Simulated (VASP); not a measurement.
# Ga15As16 (a cell with a defect) in VASP: single point with HSE06

Aim: the single point of Ga15As16 (a cell with a defect) with HSE06.

All numbers are computed with VASP 6.6.1; they aren't measurements. Logs are shortened: lines on timing, memory, paths and dates and some standing lists are left out, and cuts for length are marked.

## 1. The cell of the first run

The cell holds a defect, 31 atoms: a = 9.812 Å, b = 9.812 Å, c = 9.812 Å, α = 109.47°, β = 109.47°, γ = 109.47°.

## 2. Single point, HSE06

The input, POSCAR:

```
Ga15As16
1.0
   -5.6649742000      5.6649742000     -5.6649742000
    5.6649742000      5.6649742000      5.6649742000
    5.6649742000     -5.6649742000     -5.6649742000
Ga As
15 16
Direct
    0.0820251500      0.0821692900      0.2584421100
   -0.0029697700      0.2306407900      0.7333865000
    0.0062190900      0.4896999400      0.4974903200
   -0.0057389100      0.7260002200      0.2401541400
    0.2305024100     -0.0028263800      0.7333713600
    0.2580557100      0.5052967900      0.2433395600
    0.2319057500      0.7460359900     -0.0130558500
    0.4895703400      0.0063628300      0.4975102800
    0.5051404900      0.2581808800      0.2433354400
    0.5055224300      0.5056796500     -0.0112491800
    0.5127064300      0.7457545300      0.7549377500
    0.7258393600     -0.0056236000      0.2401093300
    0.7458404800      0.2320558000     -0.0130799100
    0.7455716400      0.5128663300      0.7549040600
    0.7628396200      0.7629982400      0.5100620000
    0.0003228900      0.0004662800      0.7787818600
   -0.0047664900      0.2282230100      0.4757507900
   -0.0032477700      0.4807390800      0.2405905300
   -0.0021661400      0.7684905500      0.0093687300
    0.2281232900     -0.0045955500      0.4757946900
    0.3286136500      0.3287506500      0.3412671400
    0.2452832500      0.4972019200     -0.0157466500
    0.2549048400      0.7520193500      0.7427581500
    0.4806003600     -0.0031016300      0.2405923400
    0.4970353600      0.2454439100     -0.0157487200
    0.4718417500      0.4720042900      0.7173589100
    0.5046096000      0.7628293600      0.5021839900
    0.7683106900     -0.0020075800      0.0093213100
    0.7518831500      0.2550774500      0.7427588500
    0.7626878800      0.5047632700      0.5021799300
    0.7491828600      0.7493273900      0.2500112100
```

The input, INCAR.step1:

```
SYSTEM = Ga15As16
  PREC = Accurate
  ENCUT = 400
  EDIFF = 1E-5
  ISMEAR = -1
  SIGMA = 0.01
  LREAL = Auto
  LASPH = .TRUE.
  NELM = 120
  ALGO = Normal
  ISIF = 2
  LWAVE = .TRUE.
  LCHARG = .FALSE.
  GGA = PE
  NELECT = 278.0
  NBANDS = 158
  GGA_COMPAT = .FALSE.
```

The input, INCAR.step2:

```
SYSTEM = Ga15As16
  PREC = Accurate
  ENCUT = 400
  EDIFF = 1E-6
  ISMEAR = -1
  SIGMA = 0.01
  LREAL = Auto
  LASPH = .TRUE.
  NELM = 120
  ALGO = Normal
  ISIF = 2
  LWAVE = .FALSE.
  LCHARG = .FALSE.
  GGA = PE
  LHFCALC = .TRUE.
  HFSCREEN = 0.2079
  PRECFOCK = Fast
  ISTART = 1
  NELECT = 278.0
  NBANDS = 158
  GGA_COMPAT = .FALSE.
```

The input, KPOINTS:

```
Automatic mesh
0
Gamma
  1 1 1
  0.25 0.25 0.25
```

Potentials or basis: VASP PAW PBE potentials, release 64 (Ga_d, As).

Started as:

```console
cat potpaw_PBE.64/Ga_d/POTCAR potpaw_PBE.64/As/POTCAR > POTCAR
cp INCAR.step1 INCAR
mpirun -np 1 vasp_std > vasp.out
cp INCAR.step2 INCAR
mpirun -np 1 vasp_std > vasp.out
```

OUTCAR:

```text
SYSTEM = Ga15As16
   PREC = Accurate
   ENCUT = 400
   EDIFF = 1E-6
   ISMEAR = -1
   LREAL = Auto
   LASPH = .TRUE.
   NELM = 120
   ISIF = 2
   GGA = PE
   LHFCALC = .TRUE.
   HFSCREEN = 0.2079
   PRECFOCK = Fast
   ISTART = 1
   NELECT = 278.0

 ion  position               nearest neighbor table
   1  0.082  0.082  0.258-  21 2.42  17 2.70  20 2.70  19 2.84  28 2.84
   2  0.997  0.231  0.733-  16 2.45  22 2.51  17 2.51  29 2.52
   3  0.006  0.490  0.497-  30 2.46  18 2.46  17 2.46  23 2.48
   4  0.994  0.726  0.240-  18 2.42  20 2.44  19 2.44  31 2.52
   5  0.231  0.997  0.733-  16 2.45  25 2.51  20 2.51  23 2.52
   6  0.258  0.505  0.243-  21 2.42  22 2.48  18 2.48  27 2.50
   7  0.232  0.746  0.987-  19 2.45  24 2.46  22 2.48  23 2.50
   8  0.490  0.006  0.498-  27 2.46  24 2.46  20 2.46  29 2.48
   9  0.505  0.258  0.243-  21 2.42  25 2.48  24 2.48  30 2.50
  10  0.506  0.506  0.989-  31 2.45  26 2.46  25 2.51  22 2.51
  11  0.513  0.746  0.755-  26 2.46  28 2.49  23 2.51  27 2.52
  12  0.726  0.994  0.240-  24 2.42  17 2.44  28 2.44  31 2.52
  13  0.746  0.232  0.987-  28 2.45  18 2.46  25 2.48  29 2.50
  14  0.746  0.513  0.755-  26 2.46  19 2.49  29 2.51  30 2.52
  15  0.763  0.763  0.510-  16 2.45  31 2.47  27 2.51  30 2.51
  16  0.000  0.000  0.779-  15 2.45   2 2.45   5 2.45
  17  0.995  0.228  0.476-  12 2.44   3 2.46   2 2.51   1 2.70
  18  0.997  0.481  0.241-   4 2.42   3 2.46  13 2.46   6 2.48
  19  0.998  0.768  0.009-   4 2.44   7 2.45  14 2.49   1 2.84
  20  0.228  0.995  0.476-   4 2.44   8 2.46   5 2.51   1 2.70
  21  0.329  0.329  0.341-   1 2.42   9 2.42   6 2.42
  22  0.245  0.497  0.984-   6 2.48   7 2.48   2 2.51  10 2.51
  23  0.255  0.752  0.743-   3 2.48   7 2.50  11 2.51   5 2.52
  24  0.481  0.997  0.241-  12 2.42   8 2.46   7 2.46   9 2.48
  25  0.497  0.245  0.984-   9 2.48  13 2.48   5 2.51  10 2.51
  26  0.472  0.472  0.717-  14 2.46  11 2.46  10 2.46
  27  0.505  0.763  0.502-   8 2.46   6 2.50  15 2.51  11 2.52
  28  0.768  0.998  0.009-  12 2.44  13 2.45  11 2.49   1 2.84
  29  0.752  0.255  0.743-   8 2.48  13 2.50  14 2.51   2 2.52
  30  0.763  0.505  0.502-   3 2.46   9 2.50  15 2.51  14 2.52
  31  0.749  0.749  0.250-  10 2.45  15 2.47  12 2.52   4 2.52

  LATTYP: Found a body centered cubic cell.
 ALAT       =    11.3299484000

  Lattice vectors:

 A1 = (  -5.6649742000,   5.6649742000,  -5.6649742000)
 A2 = (   5.6649742000,   5.6649742000,   5.6649742000)
 A3 = (   5.6649742000,  -5.6649742000,  -5.6649742000)

Analysis of symmetry for initial positions (statically):
=====================================================================
 Subroutine PRICEL returns:
 Original cell was already a primitive cell.

 Routine SETGRP: Setting up the symmetry group for a
 body centered cubic supercell.

 Subroutine GETGRP returns: Found  1 space group operations
 (whereof  1 operations were pure point group operations)
 out of a pool of 48 trial point group operations.

The static configuration has the point symmetry C_1 .

Analysis of symmetry for dynamics (positions and initial velocities):
=====================================================================
 Subroutine PRICEL returns:
 Original cell was already a primitive cell.

 Routine SETGRP: Setting up the symmetry group for a
 body centered cubic supercell.

 Subroutine GETGRP returns: Found  1 space group operations
 (whereof  1 operations were pure point group operations)
 out of a pool of 48 trial point group operations.

The dynamic configuration has the point symmetry C_1 .

 Subroutine INISYM returns: Found  1 space group operations
 (whereof  1 operations are pure point group operations),
 and found     1 'primitive' translations

----------------------------------------------------------------------------------------

                                     Primitive cell

  volume of cell :     727.1999

  direct lattice vectors                    reciprocal lattice vectors
    -5.664974200  5.664974200 -5.664974200     0.000000000  0.088261655 -0.088261655
     5.664974200  5.664974200  5.664974200     0.088261655  0.088261655  0.000000000
     5.664974200 -5.664974200 -5.664974200     0.088261655  0.000000000 -0.088261655

  length of vectors
     9.812023138  9.812023138  9.812023138     0.124820830  0.124820830  0.124820830

  position of ions in fractional coordinates (direct lattice)
     0.082025150  0.082169290  0.258442110
     0.997030230  0.230640790  0.733386500
     0.006219090  0.489699940  0.497490320
     0.994261090  0.726000220  0.240154140
     0.230502410  0.997173620  0.733371360
     0.258055710  0.505296790  0.243339560
[... 23 lines left out ...]
     0.762687880  0.504763270  0.502179930
     0.749182860  0.749327390  0.250011210

  ion indices of the primitive-cell ions
   primitive index   ion index
                 1           1
                 2           2
                 3           3
                 4           4
                 5           5
                 6           6
[... 23 lines left out ...]
                30          30
                31          31

----------------------------------------------------------------------------------------

 KPOINTS: Automatic mesh

Automatic generation of k-mesh.
 Grid dimensions read from file:
 generate k-points for:    1    1    1

 Generating k-lattice:

  Cartesian coordinates                     Fractional coordinates (reciprocal lattice)
     0.000000000  0.088261655 -0.088261655     1.000000000  0.000000000  0.000000000
     0.088261655  0.088261655  0.000000000     0.000000000  1.000000000  0.000000000
     0.088261655  0.000000000 -0.088261655     0.000000000  0.000000000  1.000000000

  Length of vectors
     0.124820830  0.124820830  0.124820830

  Shift w.r.t. Gamma in fractional coordinates (k-lattice)
     0.250000000  0.250000000  0.250000000

 Subroutine IBZKPT returns following result:
 ===========================================

 Found      1 irreducible k-points:

 Following reciprocal coordinates:
            Coordinates               Weight
  0.250000  0.250000  0.250000      2.000000
   k-points           NKPTS =      1   k-points in BZ     NKDIM =      2   number of bands    NBANDS=    158
   number of dos      NEDOS =    301   number of ions     NIONS =     31
   total plane-waves  NPLWV = 262144
   dimension x,y,z NGX =    64 NGY =   64 NGZ =   64
   dimension x,y,z NGXF=   128 NGYF=  128 NGZF=  128
   ions per type =              15  16
   NGX,Y,Z   is equivalent  to a cutoff of  10.84, 10.84, 10.84 a.u.
   NGXF,Y,Z  is equivalent  to a cutoff of  21.69, 21.69, 21.69 a.u.
 SYSTEM =  Ga15As16
   PREC   = accura    normal or accurate (medium, high low for compatibility)
   ISTART =      1    job   : 0-new  1-cont  2-samecut
   ICHARG =      0    charge: 1-file 2-atom 10-const
   ISPIN  =      1    spin polarized calculation?
   LNONCOLLINEAR =      F non collinear calculations
   LSORBIT =      F    spin-orbit coupling
   LASPH  =      T    aspherical Exc in radial PAW
   ENCUT  =  400.0 eV  29.40 Ry    5.42 a.u.  16.00 16.00 16.00*2*pi/ulx,y,z
   NELM   =    120;   NELMIN=  2; NELMDL=  0     # of ELM steps
   EDIFF  = 0.1E-05   stopping-criterion for ELM
   LREAL  =      T    real-space projection
   EDIFFG = 0.1E-04   stopping-criterion for IOM
   NSW    =      0    number of steps for IOM
   IBRION =     -1    ionic relax: 0-MD 1-quasi-New 2-CG
   NFREE  =      0    steps in history (QN), initial steepest desc. (CG)
   ISIF   =      2    stress and relaxation
   ISYM   =      3    0-nonsym 1-usesym 2-fastsym
   POTIM  = 0.5000    time-step for ionic-motion
   TEBEG  =    0.0;   TEEND  =   0.0 temperature during run
   PSTRESS=    0.0 pullay stress
   NELECT =     278.0000    total number of electrons
   NUPDOWN=      -1.0000    fix difference up-down
   EMIN   =  10.00;   EMAX   =-10.00  energy-range for DOS
   EFERMI =   0.00;   METHOD = LEGACY
   ISMEAR =    -1;   SIGMA  =   0.01  broadening in eV -4-tet -1-fermi 0-gaus
   EFERMI_NEDOS =   21; number of points for ismear=-14 and -15
   IALGO  =     38    algorithm
   IMIX   =      1    mixing-type and parameters
     AMIX     =   0.40;   BMIX     =  1.00
     AMIX_MAG =   1.60;   BMIX_MAG =  1.00
  volume/ion in A,a.u.               =      23.46       158.30
  Fermi-wavevector in a.u.,A,eV,Ry     =   1.188152  2.245281 19.207400  1.411704
  Thomas-Fermi vector in A             =   2.324287
   LORBIT       =      0    0 simple, 1 ext, 2 COOP (PROOUT), +10 PAW based schemes
   GGA     = PE    functional components
   LHFCALC =     T    Hartree Fock is set to
   PRECFOCK=fast      Normal, Fast or Accurate (Low or Medium for compatibility)
   ENCUT4O =  -1.0   cutoff for four orbital integrals eV
   NKREDX  =     1    reduce k-point grid by
   NKREDY  =     1    reduce k-point grid by
   NKREDZ  =     1    reduce k-point grid by
   AEXX    =    0.2500 exact exchange contribution
   HFSCREEN=    0.2079 screening length (either q_TF or 0.3 A-1)
   HFSCREENC=   0.2079 screening length for correlation (either q_TF or 0.3 A-1)
   ENCUTFOCK=  -1.0 apply spherical cutoff to Coloumb kernel
   IVDW    =     0    specifies the selected vdW correction
   LEPSILON=     F    determine dielectric tensor
   LRPA    =     F    only Hartree local field effects (RPA)
 non-spin polarized calculation
  energy-cutoff  :      400.00
  volume of cell :      727.20
 maximum number of plane-waves:     13172
 NGX is ok and might be reduce to    64
  NGX = 36; NGY = 36; NGZ = 36

 number of electron     277.9999998 magnetization

 Free energy of the ion-electron system (eV)
  ---------------------------------------------------
  ext. energy  EPLUGINS =         0.00000000
  ---------------------------------------------------
  free energy    TOTEN  =      -136.33982873 eV

  energy without entropy =     -136.33982873  energy(sigma->0) =     -136.33982873

 E-fermi :   3.7746     XC(G=0):  -7.9217

 val. band max:        3.4591463071   @ k =   0.2500   0.2500   0.2500
 cond. band min:       4.3682027436   @ k =   0.2500   0.2500   0.2500
 fundamental gap:      0.9090564365
 Fermi energy:         3.7746129919

 k-point     1 :       0.2500    0.2500    0.2500
  band No.  band energies     occupation
      1     -14.4394      2.00000
      2     -14.4173      2.00000
      3     -14.3954      2.00000
      4     -14.3663      2.00000
      5     -14.3596      2.00000
      6     -14.3134      2.00000
[... 143 lines left out ...]
    150       6.1956      0.00000
    151       6.2711      0.00000
 [bands above 151 left out]

------------------------ aborting loop because EDIFF is reached ----------------------------------------

  FORCE on cell =-STRESS in cart. coord.  units (eV):
  Direction    XX          YY          ZZ          XY          YZ          ZX
  --------------------------------------------------------------------------------------
  -------------------------------------------------------------------------------------
  Total       18.7972057     26.1288987     18.8070482      0.6382553     -0.6457106      1.4820759
  in kB       41.4142763     57.5675686     41.4359613      1.4062133     -1.4226390      3.2653311
  external PRESSURE =      46.8059354 kB  Pullay stress =       0.0000000 kB

 VOLUME and BASIS-vectors are now :
 -----------------------------------------------------------------------------
  energy-cutoff  :      400.00
  volume of cell :      727.20
      direct lattice vectors                 reciprocal lattice vectors
    -5.664974200  5.664974200 -5.664974200     0.000000000  0.088261655 -0.088261655
     5.664974200  5.664974200  5.664974200     0.088261655  0.088261655  0.000000000
     5.664974200 -5.664974200 -5.664974200     0.088261655  0.000000000 -0.088261655

 POSITION                                       TOTAL-FORCE (eV/Angst)
 -----------------------------------------------------------------------------------
      1.46488     -0.53391     -1.46325         0.056942      0.200309     -0.057848
     -0.18696      2.80011     -8.49619        -0.028359     -0.019225     -0.046487
      5.55718     -0.00890     -0.07936        -0.020065      0.021077      0.025041
     -0.15922      8.38477     -2.88016         0.013531      0.031296      0.000320
      8.49770      2.80022      0.18864         0.047307     -0.020390      0.027708
      2.77913      2.94586      0.02210        -0.018557     -0.050646     -0.059912
[... 23 lines left out ...]
      1.38370      4.33524     -4.30597         0.000347     -0.002751      0.031335
      1.41713      7.07271     -1.41549         0.009576     -0.034022     -0.006154
 -----------------------------------------------------------------------------------
    total drift:                               -0.008643      0.004609      0.020617

  FREE ENERGIE OF THE ION-ELECTRON SYSTEM (eV)
  ---------------------------------------------------
  free  energy   TOTEN  =      -136.3398287327 eV

  energy  without entropy=     -136.3398287327  energy(sigma->0) =     -136.33982873
```

Wall time 70 min (1 thread of Intel Xeon 8259CL, shared host); peak memory 0.84 GiB.

What came out:

- Free energy: -136.3398 eV
- Largest force: 0.403 eV/Å

Forces in eV/Å, atoms in the order of the input:
```
Ga   0.057  0.200 -0.058
Ga  -0.028 -0.019 -0.046
Ga  -0.020  0.021  0.025
Ga   0.014  0.031  0.000
Ga   0.047 -0.020  0.028
Ga  -0.019 -0.051 -0.060
Ga   0.014  0.030 -0.036
Ga  -0.026  0.022  0.020
Ga   0.060 -0.049  0.018
Ga  -0.053  0.047  0.053
Ga  -0.069 -0.045 -0.014
Ga   0.000  0.031 -0.013
Ga   0.036  0.031 -0.016
Ga   0.015 -0.045  0.067
Ga   0.010  0.016 -0.011
As  -0.164  0.184  0.167
As   0.020 -0.086  0.144
As   0.026  0.035  0.024
As  -0.021 -0.096 -0.148
As  -0.146 -0.086 -0.020
As  -0.234 -0.010  0.237
As   0.031 -0.016 -0.025
As   0.034 -0.041 -0.003
As  -0.023  0.034 -0.027
As   0.025 -0.017 -0.035
As   0.280  0.074 -0.281
As  -0.028 -0.004 -0.002
As   0.149 -0.095  0.022
As   0.004 -0.042 -0.033
As   0.000 -0.003  0.031
As   0.010 -0.034 -0.006
```

Caveat: the k points lie up to 0.78 Å⁻¹ apart; the cell carries a net charge on a neutralising background, which shifts energy and pressure; the cell is charged against a uniform background, so pressure and absolute levels hang on convention; the PAW data sets were made with another functional, which shifts forces and pressure a little.
